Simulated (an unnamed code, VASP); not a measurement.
## CuPd: VASP beside the unnamed code

```
Cu Pd
1.0
     1.35458    0.78207    4.21895
    -1.35458    0.78207    4.21895
     0.00000   -1.56413    4.21895
Cu Pd
1 1
Direct
  0.00000 0.00000 0.00000
  0.50000 0.50000 0.50000
```

The cell comes from a database or a generator and needn't be the stable form of this composition.

Alike in both runs: task single point; functional PBEsol; k mesh 9 × 9 × 9; occupations gaussian, width 0.1 eV; no spin polarisation.

|  | VASP | unnamed code |
| --- | --- | --- |
| version | VASP 6.6.1 | unnamed code |
| potentials or method | VASP PAW PBE potentials, release 64 (Cu, Pd) | scalar-relativistic, plane waves, PAW |
| plane-wave cutoff (eV) | 520 | 420 |
| valence electrons in the cell | 21 | 37 |

|  | VASP | unnamed code | unnamed code less VASP |
| --- | --- | --- | --- |
| gap on the k mesh at the Fermi level (eV) | none | none | - |
| pressure (GPa) | -4.0 | -4.1 | -0.13 |
| largest component of the traceless stress (GPa) | 1.45 | 1.43 | -0.021 |

A gap of «none» marks a metal or a gap that the smearing closes. The two sets of potentials don't hold the same shells in valence.

Caveats: the PAW data sets were made with another functional, which shifts forces and pressure a little (VASP).
